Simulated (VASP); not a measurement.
# A slab model of a single sheet of CdI2

Aim: model a single sheet of CdI2 by a slab and find how far its highest filled level lies below the vacuum.

Method: PBEsol; plane waves and PAW (I, Cd), in VASP 6.6.1.

Most raw output is cut from this account.

### Step 1. Set-up

The cell holds 3 atoms: 2 I and 1 Cd. Its edges and angles: a = 4.346 Å, b = 4.346 Å, c = 18.444 Å, α = 90.0°, β = 90.0°, γ = 120.0°. It derives from CdI2. 1 sheet cut from a layered arrangement of the crystal. Vacuum lies along c.

As a file:

```xyz
3
Lattice="4.3463 0.0000 0.0000 -2.1732 3.7640 0.0000 0.0000 0.0000 18.4439" Properties=species:S:1:pos:R:3
I     0.0000    2.5094   10.9439
I     2.1732    1.2547    7.5000
Cd    0.0000    0.0000    9.2216
```

### Step 2. Relaxing the slab

All atoms relax at the fixed cell.

INCAR reads:

```
SYSTEM = CdI2
PREC = Normal
ENCUT = 300
EDIFF = 1E-05
NELM = 120
ISMEAR = 0
SIGMA = 0.05
LREAL = .FALSE.
ALGO = Fast
GGA = PS
NBANDS = 19
LORBIT = 11
LWAVE = .FALSE.
LCHARG = .FALSE.
KPAR = 2
IBRION = 2
NSW = 40
ISIF = 2
EDIFFG = -0.03
POTIM = 0.4
MAXMIX = 40
IDIPOL = 3
LDIPOL = .TRUE.
DIPOL = 0.5 0.5 0.5
```

POSCAR reads:

```
CdI2
1.0
    4.3463284610      0.0000000000      0.0000000000
   -2.1731642310      3.7640308610      0.0000000000
    0.0000000000      0.0000000000     18.4438929012
I Cd
2 1
Direct
    0.3333333330      0.6666666670      0.5933613340
    0.6666666670      0.3333333330      0.4066386660
    0.0000000000      0.0000000000      0.4999806570
```

KPOINTS reads:

```
Automatic mesh
0
Gamma
6 6 1
0 0 0
```

The projector-augmented-wave data sets are I and Cd (PBE family, release 64).

On the command line:

```sh
$ mpirun -np 2 vasp_std
```

It took 18 s on 2 MPI ranks of AMD EPYC 7R43, shared host; peak memory 0.29 GiB; 36 s of CPU time.

The gap is read on the k-mesh alone, so it is an upper bound where the band edges lie off the mesh. The PAW data sets were made with PBE, which is usual practice but a small mismatch for other functionals. The run keeps the 6 symmetry operations of its start, so it cannot find a distortion of lower symmetry.

Relaxation path:

```csv
step,energy less that of the first step (eV),largest force (eV/Å)
1,0.0000,0.3173
2,-0.0072,0.2631
3,-0.0181,0.1437
4,-0.0208,0.1015
5,-0.0229,0.0037
```

The atoms that moved most (Å):

```csv
atom,dx,dy,dz,length
I1,0.000,0.000,-0.070,0.070
I2,0.000,0.000,0.069,0.069
```

Final coordinates:

```cif
data_structure
_symmetry_space_group_name_H-M 'P 1'
_symmetry_Int_Tables_number 1
_cell_length_a 4.3463
_cell_length_b 4.3463
_cell_length_c 18.4439
_cell_angle_alpha 90.000
_cell_angle_beta 90.000
_cell_angle_gamma 120.000
_cell_volume 301.74
loop_
_atom_site_label
_atom_site_type_symbol
_atom_site_fract_x
_atom_site_fract_y
_atom_site_fract_z
_atom_site_occupancy
I1 I 0.33333 0.66667 0.58958 1
I2 I 0.66667 0.33333 0.41040 1
Cd3 Cd 0.00000 0.00000 0.50000 1
```

Numbers from this step:

* electronic cycles: 42
* electrons: 26
* free energy (TOTEN): -6.320 eV
* Fermi energy: -3.348 eV
* metallic: no
* dipole moment: 0, 0, -1.03e-4 e·Å
* gap on the k-mesh: 2.543 eV
* least direct gap on the k-mesh: 2.670 eV

The run ended after 5 ionic steps, 0.023 eV below its first step, once the forces on the free atoms met EDIFFG = -0.03.

### Step 3. Vacuum level and density of states

A static run writes the electrostatic potential without exchange and correlation (LVHAR), which is flat in the vacuum and gives the level to count from. The dipole correction cancels the field that unlike faces would set up across the vacuum.

INCAR reads:

```
SYSTEM = CdI2
PREC = Normal
ENCUT = 300
EDIFF = 1E-06
NELM = 120
ISMEAR = 0
SIGMA = 0.05
LREAL = .FALSE.
ALGO = Fast
GGA = PS
NBANDS = 26
LORBIT = 11
LWAVE = .TRUE.
LCHARG = .TRUE.
IDIPOL = 3
LDIPOL = .TRUE.
DIPOL = 0.5 0.5 0.5
LVHAR = .TRUE.
LVACPOTAV = .TRUE.
LELF = .TRUE.
NEDOS = 1500
```

POSCAR reads:

```
CdI2
1.0
    4.3463284610      0.0000000000      0.0000000000
   -2.1731642310      3.7640308610      0.0000000000
    0.0000000000      0.0000000000     18.4438929012
I Cd
2 1
Direct
    0.3333333330      0.6666666670      0.5895768949
    0.6666666670      0.3333333330      0.4104000062
    0.0000000000      0.0000000000      0.5000037559
```

KPOINTS is that of step 2.

KPOINTS_OPT reads:

```
Line mode
14
Line-mode
Reciprocal
  0.00000000   0.00000000   0.00000000 GAMMA
  0.50000000   0.00000000   0.00000000 M

  0.50000000   0.00000000   0.00000000 M
  0.33333333   0.33333333   0.00000000 K

  0.33333333   0.33333333   0.00000000 K
  0.00000000   0.00000000   0.00000000 GAMMA
```

On the command line:

```sh
$ mpirun -np 2 vasp_std
```

Wall time 26 s (2 MPI ranks); peak memory 0.26 GiB; 50 s of CPU time.

This step gave:

* electronic cycles: 16
* Fermi energy: -3.339 eV
* least gap on mesh and path: 2.541 eV
* least direct gap on mesh and path: 2.669 eV
* dipole moment: 0, 0, -1.04e-4 e·Å
* vacuum levels: 2.914, 2.915 eV
* ionisation potentials of the upper and lower face: 6.481, 6.482 eV
* electron affinities of the upper and lower face: 3.940, 3.941 eV

Electronic bands along the path, in eV, zero at the valence-band top; v1 is the highest filled band, c1 the lowest empty one:

```csv
point,v4,v3,v2,v1,c1,c2,c3,c4
Γ,-0.31,-0.31,-0.04,-0.04,2.77,4.36,6.10,6.10
0.46 of the way,-0.94,-0.86,-0.40,-0.02,3.25,5.11,6.19,6.48
M,-1.36,-1.29,-0.29,-0.13,2.54,5.15,6.46,6.62
0.46 of the way,-1.78,-1.38,-0.40,-0.26,2.95,5.85,6.53,6.81
K,-2.22,-1.82,-0.40,-0.40,3.26,6.40,6.40,7.61
0.46 of the way,-1.66,-0.82,-0.51,-0.19,3.32,5.85,6.04,6.55
Γ,-0.31,-0.31,-0.04,-0.04,2.77,4.36,6.10,6.10
```

Of the projections kept (I, Cd), the largest for each band there; the rest of the weight can lie on other orbitals:

```csv
point,v4,v3,v2,v1,c1,c2,c3,c4
Γ,I 0.96,I 0.96,I 0.92,I 0.92,I 0.51,Cd 0.51,Cd 0.63,Cd 0.63
M,I 0.91,I 0.94,I 0.93,I 0.92,Cd 0.58,I 0.61,I 0.74,I 0.55
K,I 0.87,I 0.90,I 0.93,I 0.93,I 0.50,I 0.62,I 0.62,I 0.55
Γ,I 0.96,I 0.96,I 0.92,I 0.92,I 0.51,Cd 0.51,Cd 0.63,Cd 0.63
```

The density of states has structure finer than the step of the table below, so its rows give means over 0.5 eV, whole bins alone (the curve runs from -12.0 to 10.5 eV). Peaks (eV: height): total -11.23: 23.7, -7.12: 46.8, -0.45: 13.7, 6.42: 13.8; I s -11.70: 2.44, -11.23: 17.2; I p -1.80: 4.84, -1.30: 4.75, -0.45: 7.22, -0.22: 5.91; Cd s -3.62: 1.34, 2.89: 0.981, 3.07: 2.14, 3.29: 1.56; Cd p 5.78: 0.764, 5.92: 1.04, 6.42: 1.43, 7.00: 1.21.

Table of density of states by energy, zero at the valence-band top; means over each step; values in states/eV/cell:

```csv
energy (eV),total,I s,I p,Cd s,Cd p,Cd d
-11.5,4.19,2.98,0.00714,0.0323,0.0142,0.0481
-11.0,3.76,2.73,0.00300,0.00165,0.0126,0.0909
-10.5,0,0,0,0,0,0
-10.0,0,0,0,0,0,0
-9.5,0,0,0,0,0,0
-9.0,0,0,0,0,0,0
-8.5,0,0,0,0,0,0
-8.0,0,0,0,0,0,0
-7.5,4.83,0.0139,0.0586,4.9e-4,5.3e-4,4.41
-7.0,15.3,0.128,0.0730,0.00244,0.00165,14.2
-6.5,0,0,0,0,0,0
-6.0,0,0,0,0,0,0
-5.5,0,0,0,0,0,0
-5.0,0,0,0,0,0,0
-4.5,0,0,0,0,0,0
-4.0,0.0371,3.8e-4,0.00985,0.00657,0,9.4e-4
-3.5,2.83,0.0608,0.755,0.520,2.3e-4,0.0357
-3.0,1.15,0.0626,0.326,0.180,0.00156,0.0149
-2.5,2.16,0.0141,0.842,9.0e-5,0.0952,0.0211
-2.0,2.53,0.0110,1.06,0.00528,0.102,0.0389
-1.5,3.18,0.0104,1.46,0.00661,0.117,0.0254
-1.0,2.07,0.00495,0.995,0.00379,0.0685,0.0234
-0.5,6.31,0.00898,3.33,0.00510,0.0622,0.174
0.0,3.81,5.2e-4,2.14,3.0e-4,0.00373,0.147
0.5,0,0,0,0,0,0
1.0,0,0,0,0,0,0
1.5,0,0,0,0,0,0
2.0,0,0,0,0,0,0
2.5,0.354,0.00657,0.0597,0.100,0,0.00317
3.0,2.35,0.0360,0.539,0.667,0.00946,0.0108
3.5,1.31,0.0379,0.346,0.374,0.00498,0.00465
4.0,8.3e-4,6.8e-5,0,0,1.1e-4,0
4.5,0.114,0.00984,1.0e-4,0,0.0153,0
5.0,1.49,0.0992,0.0514,0.00305,0.178,0.00115
5.5,0.421,0.0212,0.0240,0.00240,0.0474,7.7e-4
6.0,3.60,0.157,0.258,0.00911,0.391,0.00627
6.5,5.76,0.0513,0.286,0.00325,0.552,0.0387
7.0,6.44,0.0279,0.381,0.0100,0.558,0.0882
7.5,2.33,0.00605,0.160,0.00532,0.0981,0.0266
8.0,3.27,0.0106,0.169,0.0115,0.0432,0.0397
8.5,6.89,0.0210,0.460,0.0335,0.101,0.0766
9.0,4.47,0.0168,0.255,0.0132,0.0535,0.0789
9.5,5.74,0.0194,0.232,0.0182,0.109,0.0380
10.0,3.60,0.0127,0.0473,0.00825,0.0554,0.0458
```

Zero at the Fermi level. Planar average of the electrostatic potential against height:

```csv
height (Å),planar average of the electrostatic potential (eV)
0.0,6.26
0.5,6.26
1.0,6.26
1.5,6.26
2.0,6.26
2.5,6.26
3.0,6.26
3.5,6.26
4.0,6.26
4.5,6.25
5.0,6.24
5.5,6.15
6.0,5.78
6.5,4.21
7.0,-3.15
7.5,-9.55
8.0,-6.79
8.5,-0.669
9.0,-0.0750
9.5,-0.0634
10.0,-1.11
10.5,-7.52
11.0,-9.21
11.5,-2.06
12.0,4.54
12.5,5.85
13.0,6.17
13.5,6.24
14.0,6.25
14.5,6.26
15.0,6.26
15.5,6.26
16.0,6.26
16.5,6.26
17.0,6.26
17.5,6.26
18.0,6.26
```

Density of states in the PAW spheres, an atom over height of the layer and energy from the Fermi level.

Ten even steps from '_' (0.00 states/eV) to '@' (2.03 states/eV), each cell a mean:
```
______
______
______
**__**
@@..@@
%%..%%
..__..
::__::
**..**
..__..
==..==
______
::__::
..__..
______
......
..::..
::--::
______
______
______
______
```
Columns: height of the layer (Å) from 7.6 to 10.9; rows upwards: energy from the Fermi level (eV) from -4.9 to 0.5.

Electrostatic potential energy in the ca plane at fractional y = 0.000, with atoms of Cd within 0.2 Å of it. With pseudopotentials it is smooth inside the atoms' cores, unlike the true potential.

Ten even steps from '0' (-13 eV) to '9' (3 eV), each cell a mean:
```
99999999999999999984000026899999999999999999
99999999999999999986200147899999999999999999
99999999999999999887654578889999999999999999
99999999999999998767888877678999999999999999
99999999999999997656888875578999999999999999
99999999999999998666888876678999999999999999
99999999999999998777777777789999999999999999
99999999999999999887522368899999999999999999
99999999999999999985100037899999999999999999
99999999999999999984000016899999999999999999
```
Columns run along c (18.4 Å; values clipped at the 3rd and 97th percentile), rows up along a (4.3 Å). Atoms in or near the plane, at fractional coordinates: Cd at (0.50, 0.00).

Valence density in the ca plane at fractional y = 0.000, with atoms of Cd within 0.2 Å of it. It is the smooth field of the valence electrons, not physical close to the nuclei.

Ten steps, logarithmic in the rise over the least value, from '0' (0.0 e/Å³) to '9' (8.1 e/Å³), each cell a mean:
```
00000000000000000013689741000000000000000000
00000000000000000112466531100000000000000000
00000000000000001122223222110000000000000000
00000000000000011222211122221000000000000000
00000000000000012332211123321000000000000000
00000000000000012232211123321000000000000000
00000000000000001222222222211000000000000000
00000000000000000112344321110000000000000000
00000000000000000012578631100000000000000000
00000000000000000013699841000000000000000000
```
Columns run along c (18.4 Å), rows up along a (4.3 Å). Atoms in or near the plane, at fractional coordinates: Cd at (0.50, 0.00).

ELF in the ca plane at fractional y = 0.000, with atoms of Cd within 0.2 Å of it. It is the smooth field of the valence electrons, not physical close to the nuclei.

Ten even steps from '0' (0.00) to '9' (0.81), each cell a mean:
```
00000000000000000011200121100000000000000000
00000000000001111222222222221120000000000000
00000000000022135664222235664330000000000000
00000000000012468997422368997541000000000000
00000000000013579999633479998752000000000000
00000000000004579998533479998645000000000000
00000000000003457876322247876424000000000000
00000000000001323432222223432111000000000000
00000000000000000111211221100010000000000000
00000000000000010012200121000100000000000000
```
Columns run along c (18.4 Å), rows up along a (4.3 Å). Atoms in or near the plane, at fractional coordinates: Cd at (0.50, 0.00).

The map of layer states is cut here 0.5 eV above the Fermi level, so it leaves out the states above that, and it starts at -5 eV, leaving out a taller peak below that would set the scale.

The vacuum level lies 6.48 eV above the highest filled level at the upper face; both faces agree, as the slab has next to no dipole.

The program found no field-free point at its default tolerance, but its printed level agrees with the flat part of the planar average.

### Step 4. Tunnelling image, filled states within 1 eV

A partial density over this window, at constant height above the top atom, is the Tersoff-Hamann picture of a tunnelling image.

INCAR reads:

```
SYSTEM = CdI2
PREC = Normal
ENCUT = 300
EDIFF = 1E-05
NELM = 120
ISMEAR = 0
SIGMA = 0.05
LREAL = .FALSE.
ALGO = Fast
GGA = PS
NBANDS = 26
LWAVE = .FALSE.
LCHARG = .FALSE.
ISTART = 1
LPARD = .TRUE.
NBMOD = -2
EINT = -4.567 -3.547
LSEPB = .FALSE.
LSEPK = .FALSE.
```

POSCAR is that of step 3.

KPOINTS is that of step 3.

The run starts from files that an earlier step left in the folder.

On the command line:

```sh
$ mpirun -np 2 vasp_std
```

Run time: 1.6 s. Hardware: 2 MPI ranks; 2 s of CPU time.

Local density of states in the window along a and b. Constant height, 2.5 Å above the top atom.

Ten even steps from '_' (0.22 × 1e-3 e/Å³) to '@' (2.88 × 1e-3 e/Å³), each cell a mean:
```
______________......::::::--------====--------::::::......______________
__________......::::----======++++++++======----::::......______________
______......::::----==++++++**********++++====----::::....______________
____....::::----==++++**############****++++==----::......______________
__....::::--==++++**####%%%%%%%%%%####**++++==--::::......______________
....::----==++**####%%@@@@@@@@@@%%%%##**++====--::::....______________..
..::----==++**##%%%%@@@@@@@@@@@@%%####**++==--::::....______________....
::::--==++**####%%@@@@@@@@@@@@%%%%##**++==----::......______________....
::--====++**##%%%%@@@@@@@@@@%%####**++==----::......______________....::
----==++++**####%%%%%%%%%%####**++++==--::::......______________......::
----==++++****############****++====--::::....__________________......::
----====++++**********++++++==----::::......____________________....::::
::----======++++++++======----::::......________________________......::
::::--------======--------::::......____________________________......::
::::::::::::::::::::::::........__________________________________......
......::::::::::............______________________________________......
....................__________________________________________________..
________________________________________________________________________
________________________________________________________________________
______________________________......................____________________
______________________..............::::::..............________________
__________________........::::::::::::::::::::::::......________________
```
Columns: along a (fractional) from 0 to 0.972; rows upwards: along b (fractional) from 0 to 0.972.

Partial charge density in the ca plane at fractional y = 0.000, with atoms of Cd within 0.2 Å of it. It is the smooth field of the valence electrons, not physical close to the nuclei.

Ten even steps from '0' (0.00 Å⁻³) to '9' (0.17 Å⁻³), each cell a mean:
```
00000000000000000000167300000000000000000000
00000000000000000000011100000000000000000000
00000000000000001221100012211000000000000000
00000000000000012443100124431000000000000000
00000000000000013554200135542100000000000000
00000000000000013454200135542100000000000000
00000000000000012332100023321000000000000000
00000000000000000111000001110000000000000000
00000000000000000000134200000000000000000000
00000000000000000000179300000000000000000000
```
Columns run along c (18.4 Å), rows up along a (4.3 Å). Atoms in or near the plane, at fractional coordinates: Cd at (0.50, 0.00).

Shared out to the nearest atoms, the partial charge density (by size) has 92 % on I; its largest share on one atom is 46 % (I2), and it takes 2 of the 3 atoms to pass 80 %.

Between its 5th and 95th percentile the partial density varies by a factor of 9.2, which sets the contrast of the image.

(Continued in part 2 of 2.)

[Lines on the potential files, build, host, timing and source positions are cut from VASP's logs without a mark.]

[Logs are printed without paths, hosts, clocks, repeated set-up lines and the standing remarks that a program may print on its own settings, such as how far it seeks lower states.]

[Hosts, paths, dates, database ids (printed as entryN), source tags and the programs' standing remarks are cut or masked in the printed files.]

[Runs that stopped without an error message from VASP are left out.]

[In band tables of VASP the shares of atoms and orbitals are scaled to a sum of 1 inside the atoms' spheres.]
